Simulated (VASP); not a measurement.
# MnAu2 (I4/mmm) in VASP: further runs

Runs on MnAu2. Level: PBEsol. Tasks: single point.

Program: VASP 6.6.1. These are calculated values, not measurements. Logs are shortened: lines on timing, memory, paths and dates and some standing lists are left out, and cuts for length are marked.

## 1. The cell of the first run

Symmetry: I4/mmm, No. 139, tetragonal system. Conventional cell: a = 3.429 Å, b = 3.429 Å, c = 8.761 Å, α = 90.00°, β = 90.00°, γ = 90.00°. Within 3.5 Å of Au (site symmetry 4mm) lie 9 Au at 2.63 to 3.43 Å and 5 Mn at 2.76 to 3.07 Å. Mn (site symmetry 4/mmm) has 10 Au at 2.76 to 3.07 Å and 4 Mn at 3.43 Å within 3.6 Å.

## 2. Single point, PBEsol, collinear spin, ferromagnetic start (17.17 Å³/atom)

INCAR reads:

```
SYSTEM = MnAu2
PREC = Accurate
ENCUT = 520
EDIFF = 1E-7
ISMEAR = -1
SIGMA = 0.05
LREAL = .FALSE.
LASPH = .TRUE.
NELM = 150
ALGO = Fast
ISIF = 2
LWAVE = .FALSE.
LCHARG = .FALSE.
ISPIN = 2
MAGMOM = 0 0 4
LORBIT = 11
LMAXMIX = 4
GGA = PS
NBANDS = 28
```

KPOINTS reads:

```
Automatic mesh
0
G
  11 11 11
  0 0 0
```

POSCAR reads:

```
MnAu2
1.0
   -1.7144789609      1.7144789609      4.3802566851
    1.7144789609     -1.7144789609      4.3802566851
    1.7144789609      1.7144789609     -4.3802566851
Au Mn
2 1
Direct
    0.6500000000      0.6500000000      0.0000000000
    0.3500000000      0.3500000000      0.0000000000
    0.0000000000      0.0000000000      0.0000000000
```

Potentials or basis: VASP PAW PBE potentials, release 64 (Au, Mn_pv).

Started as:

```bash
cat potpaw_PBE.64/Au/POTCAR potpaw_PBE.64/Mn_pv/POTCAR > POTCAR
mpirun -np 1 vasp_std > vasp.out
```

OUTCAR:

```text
SYSTEM = MnAu2
   PREC = Accurate
   ENCUT = 520
   EDIFF = 1E-7
   ISMEAR = -1
   LREAL = .FALSE.
   LASPH = .TRUE.
   NELM = 150
   ISIF = 2
   ISPIN = 2
   LORBIT = 11
   GGA = PS

 ion  position               nearest neighbor table
   1  0.650  0.650  0.000-   2 2.63   3 2.76   3 2.76   3 2.76   3 2.76   2 2.99   2 2.99   2 2.99
                             2 2.99   3 3.07
   2  0.350  0.350  0.000-   1 2.63   3 2.76   3 2.76   3 2.76   3 2.76   1 2.99   1 2.99   1 2.99
                             1 2.99   3 3.07
   3  0.000  0.000  0.000-   1 2.76   2 2.76   1 2.76   2 2.76   1 2.76   2 2.76   2 2.76   1 2.76
                             1 3.07   2 3.07

  LATTYP: Found a body centered tetragonal cell.
 ALAT       =     3.4289579218
 C/A-ratio  =     2.5548617306

  Lattice vectors:

 A1 = (  -1.7144789609,   1.7144789609,   4.3802566851)
 A2 = (   1.7144789609,  -1.7144789609,   4.3802566851)
 A3 = (   1.7144789609,   1.7144789609,  -4.3802566851)

Analysis of symmetry for initial positions (statically):
=====================================================================
 Subroutine PRICEL returns:
 Original cell was already a primitive cell.

 Routine SETGRP: Setting up the symmetry group for a
 body centered tetragonal supercell.

 Subroutine GETGRP returns: Found 16 space group operations
 (whereof 16 operations were pure point group operations)
 out of a pool of 16 trial point group operations.

The static configuration has the point symmetry D_4h.

Analysis of symmetry for dynamics (positions and initial velocities):
=====================================================================
 Subroutine PRICEL returns:
 Original cell was already a primitive cell.

 Routine SETGRP: Setting up the symmetry group for a
 body centered tetragonal supercell.

 Subroutine GETGRP returns: Found 16 space group operations
 (whereof 16 operations were pure point group operations)
 out of a pool of 16 trial point group operations.

The dynamic configuration has the point symmetry D_4h.

Analysis of structural, dynamic, and magnetic symmetry:
=====================================================================
 Subroutine PRICEL returns:
 Original cell was already a primitive cell.

 Routine SETGRP: Setting up the symmetry group for a
 body centered tetragonal supercell.

 Subroutine GETGRP returns: Found 16 space group operations
 (whereof 16 operations were pure point group operations)
 out of a pool of 16 trial point group operations.

The overall configuration has the point symmetry D_4h.

 Subroutine INISYM returns: Found 16 space group operations
 (whereof 16 operations are pure point group operations),
 and found     1 'primitive' translations

----------------------------------------------------------------------------------------

                                     Primitive cell

  volume of cell :      51.5020

  direct lattice vectors                    reciprocal lattice vectors
    -1.714478961  1.714478961  4.380256685     0.000000000  0.291633792  0.114148562
     1.714478961 -1.714478961  4.380256685     0.291633792  0.000000000  0.114148562
     1.714478961  1.714478961 -4.380256685     0.291633792  0.291633792  0.000000000

  length of vectors
     5.006548196  5.006548196  5.006548196     0.313177526  0.313177526  0.412432463

  position of ions in fractional coordinates (direct lattice)
     0.650000000  0.650000000  0.000000000
     0.350000000  0.350000000  0.000000000
     0.000000000  0.000000000  0.000000000

  ion indices of the primitive-cell ions
   primitive index   ion index
                 1           1
                 2           2
                 3           3

----------------------------------------------------------------------------------------

 KPOINTS: Automatic mesh

Automatic generation of k-mesh.
 Grid dimensions read from file:
 generate k-points for:   11   11   11

 Generating k-lattice:

  Cartesian coordinates                     Fractional coordinates (reciprocal lattice)
     0.000000000  0.026512163  0.010377142     0.090909091  0.000000000  0.000000000
     0.026512163  0.000000000  0.010377142     0.000000000  0.090909091  0.000000000
     0.026512163  0.026512163  0.000000000     0.000000000  0.000000000  0.090909091

  Length of vectors
     0.028470684  0.028470684  0.037493860

  Shift w.r.t. Gamma in fractional coordinates (k-lattice)
     0.000000000  0.000000000  0.000000000

 Subroutine IBZKPT returns following result:
 ===========================================

 Found    126 irreducible k-points:

 Following reciprocal coordinates:
            Coordinates               Weight
  0.000000  0.000000  0.000000      1.000000
  0.090909  0.000000  0.000000      8.000000
  0.181818  0.000000 -0.000000      8.000000
  0.272727  0.000000  0.000000      8.000000
  0.363636 -0.000000  0.000000      8.000000
  0.454545  0.000000  0.000000      8.000000
[... 16 lines left out ...]
 -0.272727  0.181818 -0.000000     16.000000
 -0.181818  0.181818  0.000000      4.000000
 [... further k-points ...]
   k-points           NKPTS =    126   k-points in BZ     NKDIM =    126   number of bands    NBANDS=     28
   number of dos      NEDOS =    301   number of ions     NIONS =      3
   total plane-waves  NPLWV =  64000
   dimension x,y,z NGX =    40 NGY =   40 NGZ =   40
   dimension x,y,z NGXF=    80 NGYF=   80 NGZF=   80
   ions per type =               2   1
   NGX,Y,Z   is equivalent  to a cutoff of  13.28, 13.28, 13.28 a.u.
   NGXF,Y,Z  is equivalent  to a cutoff of  26.56, 26.56, 26.56 a.u.
 SYSTEM =  MnAu2
   PREC   = accura    normal or accurate (medium, high low for compatibility)
   ISTART =      0    job   : 0-new  1-cont  2-samecut
   ICHARG =      2    charge: 1-file 2-atom 10-const
   ISPIN  =      2    spin polarized calculation?
   LNONCOLLINEAR =      F non collinear calculations
   LSORBIT =      F    spin-orbit coupling
   LASPH  =      T    aspherical Exc in radial PAW
   ENCUT  =  520.0 eV  38.22 Ry    6.18 a.u.   9.31  9.31  9.31*2*pi/ulx,y,z
   NELM   =    150;   NELMIN=  2; NELMDL= -5     # of ELM steps
   EDIFF  = 0.1E-06   stopping-criterion for ELM
   LREAL  =      F    real-space projection
   EDIFFG = 0.1E-05   stopping-criterion for IOM
   NSW    =      0    number of steps for IOM
   IBRION =     -1    ionic relax: 0-MD 1-quasi-New 2-CG
   NFREE  =      0    steps in history (QN), initial steepest desc. (CG)
   ISIF   =      2    stress and relaxation
   ISYM   =      2    0-nonsym 1-usesym 2-fastsym
   POTIM  = 0.5000    time-step for ionic-motion
   TEBEG  =    0.0;   TEEND  =   0.0 temperature during run
   PSTRESS=    0.0 pullay stress
   NELECT =      35.0000    total number of electrons
   NUPDOWN=      -1.0000    fix difference up-down
   EMIN   =  10.00;   EMAX   =-10.00  energy-range for DOS
   EFERMI =   0.00;   METHOD = LEGACY
   ISMEAR =    -1;   SIGMA  =   0.05  broadening in eV -4-tet -1-fermi 0-gaus
   EFERMI_NEDOS =   21; number of points for ismear=-14 and -15
   IALGO  =     68    algorithm
   IMIX   =      4    mixing-type and parameters
     AMIX     =   0.40;   BMIX     =  1.00
     AMIX_MAG =   1.60;   BMIX_MAG =  1.00
  volume/ion in A,a.u.               =      17.17       115.85
  Fermi-wavevector in a.u.,A,eV,Ry     =   1.439316  2.719913 28.186254  2.071631
  Thomas-Fermi vector in A             =   2.558185
   LORBIT       =     11    0 simple, 1 ext, 2 COOP (PROOUT), +10 PAW based schemes
   GGA     = PS    functional components
   LHFCALC =     F    Hartree Fock is set to
   AEXX    =    0.0000 exact exchange contribution
   IVDW    =     0    specifies the selected vdW correction
   LEPSILON=     F    determine dielectric tensor
   LRPA    =     F    only Hartree local field effects (RPA)
 spin polarized calculation
 RMM-DIIS sequential band-by-band and
  energy-cutoff  :      520.00
  volume of cell :       51.50
 maximum number of plane-waves:      1400
 NGX is ok and might be reduce to    40
   NGX = 19   NGY = 19   NGZ = 19

 number of electron      35.0000002 magnetization       4.1051680

 Free energy of the ion-electron system (eV)
  ---------------------------------------------------
  ext. energy  EPLUGINS =         0.00000000
  ---------------------------------------------------
  free energy    TOTEN  =       -17.50880937 eV

  energy without entropy =      -17.50066689  energy(sigma->0) =      -17.50473813

 E-fermi :   8.1912     XC(G=0): -12.3606

 val. band max:        8.1821499046   @ k =  -0.0909  -0.4545   0.0909
 cond. band min:       8.1986133992   @ k =  -0.4545  -0.4545   0.0909
 fundamental gap:      0.0164634946
 Fermi energy:         8.1912437060

 spin component 1

 k-point     1 :       0.0000    0.0000    0.0000
  band No.  band energies     occupation
      1     -41.7675      1.00000
      2     -41.7675      1.00000
      3     -41.7481      1.00000
      4      -1.0410      1.00000
      5       2.7538      1.00000
      6       2.8109      1.00000
[... 20 lines left out ...]
     27      18.9626      0.00000
[... 691 lines left out ...]
      6       2.8500      1.00000
[... 20 lines left out ...]
     27      22.7598      0.00000
     28      22.8005      0.00000

 [... further k-points ...]

 spin component 2

 k-point     1 :       0.0000    0.0000    0.0000
  band No.  band energies     occupation
      1     -37.6524      1.00000
      2     -37.6524      1.00000
      3     -37.6383      1.00000
      4      -0.8314      1.00000
      5       2.8289      1.00000
      6       2.8506      1.00000
[... 20 lines left out ...]
     27      19.9491      0.00000
[... 691 lines left out ...]
      6       3.0758      1.00000
[... 20 lines left out ...]
     27      23.5873      0.00000
     28      23.6037      0.00000

 [... further k-points ...]

------------------------ aborting loop because EDIFF is reached ----------------------------------------

  FORCE on cell =-STRESS in cart. coord.  units (eV):
  Direction    XX          YY          ZZ          XY          YZ          ZX
  --------------------------------------------------------------------------------------
  -------------------------------------------------------------------------------------
  Total       -2.7311967     -2.7311967     -0.7445165      0.0000000      0.0000000      0.0000000
  in kB      -84.9649275    -84.9649275    -23.1612002      0.0000000      0.0000000      0.0000000
  external PRESSURE =     -64.3636850 kB  Pullay stress =       0.0000000 kB

 VOLUME and BASIS-vectors are now :
 -----------------------------------------------------------------------------
  energy-cutoff  :      520.00
  volume of cell :       51.50
      direct lattice vectors                 reciprocal lattice vectors
    -1.714478961  1.714478961  4.380256685     0.000000000  0.291633792  0.114148562
     1.714478961 -1.714478961  4.380256685     0.291633792  0.000000000  0.114148562
     1.714478961  1.714478961 -4.380256685     0.291633792  0.291633792  0.000000000

 POSITION                                       TOTAL-FORCE (eV/Angst)
 -----------------------------------------------------------------------------------
      0.00000      0.00000      5.69433         0.000000      0.000000      1.467935
      0.00000      0.00000      3.06618         0.000000      0.000000     -1.467935
      0.00000      0.00000      0.00000        -0.000000     -0.000000      0.000000
 -----------------------------------------------------------------------------------
    total drift:                                0.000000      0.000000      0.000000

  FREE ENERGIE OF THE ION-ELECTRON SYSTEM (eV)
  ---------------------------------------------------
  free  energy   TOTEN  =       -17.5088093681 eV

  energy  without entropy=      -17.5006668872  energy(sigma->0) =      -17.50473813

 total charge

# of ion       s       p       d       tot
------------------------------------------
    1        0.622   0.371   8.682   9.675
    2        0.622   0.371   8.682   9.675
    3        0.265   6.204   4.935  11.404
--------------------------------------------------
tot          1.509   6.946  22.300  30.755

 magnetization (x)

# of ion       s       p       d       tot
------------------------------------------
    1       -0.034  -0.020   0.099   0.045
    2       -0.034  -0.020   0.099   0.045
    3        0.028   0.019   3.843   3.889
--------------------------------------------------
tot         -0.041  -0.021   4.041   3.979
```

Wall time 5.9 min (1 thread of Intel Xeon 6975P-C (Granite Rapids), shared host); peak memory 0.48 GiB.

What came out:

- Free energy: -17.5088 eV
- Pressure: -6.4 GPa
- Largest force: 1.468 eV/Å
- Net moment: 4.11 μB per cell
- Site moments: Au +0.04; Mn +3.89 μB
- Valence electrons inside the program's atomic spheres: Au 9.68; Mn 11.40

Forces in eV/Å, atoms in the order of the input:
```
Au   0.000  0.000  1.468
Au   0.000  0.000 -1.468
Mn   0.000  0.000  0.000
```

Stress tensor (GPa, compression positive):
```
-8.50  0.00  0.00
 0.00 -8.50  0.00
 0.00  0.00 -2.32
```

Levels at points of the mesh, in eV from the Fermi level:
Spin up:
```csv
k point,band 17,band 18,band 19,band 20,band 21,band 22
"(0.00, 0.00, 0.00)",-2.52,-2.01,-1.58,1.99,2.87,8.64
```
Spin down:
```csv
k point,band 11,band 12,band 13,band 14,band 15,band 16,band 17,band 18,band 19,band 20
"(0.00, 0.00, 0.00)",-4.26,-3.98,-3.98,-3.06,-0.87,0.86,0.86,1.08,1.63,3.02
```

Caveat: the stress differs along the axes, from -8 to -2 GPa; the PAW data sets were made with another functional, which shifts forces and pressure a little; spin-orbit coupling is left out, which moves the levels of the heavy elements.

## 3. Single point, PBEsol, collinear spin, ferromagnetic start (16.84 Å³/atom)

This run uses another cell than the first one, of 16.84 Å³/atom.

INCAR reads:

```
SYSTEM = MnAu2
PREC = Accurate
ENCUT = 520
EDIFF = 1E-7
ISMEAR = -1
SIGMA = 0.05
LREAL = .False.
LASPH = .True.
NELM = 150
ALGO = Normal
ISIF = 2
LWAVE = .False.
LCHARG = .False.
ISPIN = 2
MAGMOM = 0 0 4
LORBIT = 11
LMAXMIX = 4
GGA = PS
NBANDS = 28
```

KPOINTS reads:

```
regular mesh
0
Gamma
  11 11 11
  0 0 0
```

POSCAR reads:

```
MnAu2
1.0
   -1.7036275375      1.7036275375      4.3525327988
    1.7036275375     -1.7036275375      4.3525327988
    1.7036275375      1.7036275375     -4.3525327988
Au Mn
2 1
Direct
    0.6500000000      0.6500000000      0.0000000000
    0.3500000000      0.3500000000      0.0000000000
    0.0000000000      0.0000000000      0.0000000000
```

Potentials or basis: VASP PAW PBE potentials, release 64 (Au, Mn_pv).

Started as:

```bash
cat potpaw_PBE.64/Au/POTCAR potpaw_PBE.64/Mn_pv/POTCAR > POTCAR
mpirun -np 1 vasp_std > vasp.out
```

Run time: 6.5 min. Hardware: 1 thread of AMD EPYC 9R45 (Zen 5), shared host; peak memory 0.45 GiB.

Results (log left out):

* Free energy: -17.5407 eV
* Pressure: -4.2 GPa
* Largest force: 1.625 eV/Å
* Net moment: 4.08 μB per cell
* Site moments: Au +0.05; Mn +3.86 μB
* Valence electrons inside the program's atomic spheres: Au 9.70; Mn 11.43

Forces in eV/Å, atoms in the order of the input:
```
Au   0.000  0.000  1.625
Au   0.000  0.000 -1.625
Mn   0.000  0.000  0.000
```

Stress tensor (GPa, compression positive):
```
-6.59  0.00  0.00
 0.00 -6.59  0.00
 0.00  0.00  0.51
```

Levels at points of the mesh, in eV from the Fermi level:
Spin up:
| k point | band 15 | band 16 | band 17 | band 18 | band 19 | band 20 | band 21 | band 22 | band 23 | band 24 |
| --- | --- | --- | --- | --- | --- | --- | --- | --- | --- | --- |
| (0.00, 0.00, 0.00) | -3.11 | -2.51 | -2.51 | -1.99 | -1.55 | 2.03 | 2.96 | 8.78 | 8.78 | 9.31 |
Spin down:
```csv
k point,band 11,band 12,band 13,band 14,band 15,band 16,band 17,band 18,band 19,band 20
"(0.00, 0.00, 0.00)",-4.33,-4.04,-4.04,-3.09,-0.92,0.84,0.84,1.08,1.64,3.12
```

Caveat: the stress differs along the axes, from -7 to 1 GPa; the PAW data sets were made with another functional, which shifts forces and pressure a little; spin-orbit coupling is left out, which moves the levels of the heavy elements.
